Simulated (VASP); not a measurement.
Mo2C, 3 atoms in the cell. The typed cell holds 3 atoms: a = 3.056 Å, b = 3.056 Å, c = 4.639 Å, α = 90.00°, β = 90.00°, γ = 120.00°. The cell comes from a database or a generator and needn't be the stable form of this composition. The cell isn't the ideal one: grid = ENCUT=900 k=9x9x5 ISMEAR=0 SIGMA=0.02 PREC=Accurate EDIFF=1e-08 LREAL=False ADDGRID=False LASPH=True; atoms moved at random, drawn with an rms of 0.1 Å.

- Program: VASP 6.6.1
- Task: single point
- Functional: PBE
- Potentials or basis: VASP PAW PBE potentials, release 64 (Mo_sv, C_s)
- Cutoff: 900 eV
- k mesh: 9 × 9 × 5
- Occupations: gaussian, width 0.02 eV
- Spin: no spin polarisation
- Further INCAR settings: ADDGRID = False; ALGO = Normal; EDIFF = 1e-08

Potentials or basis: VASP PAW PBE potentials, release 64 (Mo_sv, C_s).

The run is started by

```sh
$ cat potpaw_PBE.64/Mo_sv/POTCAR potpaw_PBE.64/C_s/POTCAR > POTCAR
$ mpirun -np 1 vasp_std > vasp.out
```

Hardware: 1 thread of Intel(R) Xeon(R) Platinum 8488C (Sapphire Rapids) (shared host).

Problem. Estimate the wall time of this run.

Solution. Wall time 4.9 min on 1 thread of Intel(R) Xeon(R) Platinum 8488C (Sapphire Rapids) (shared host), peak memory 0.42 GiB. Counts: scf iterations 18, k points 203.
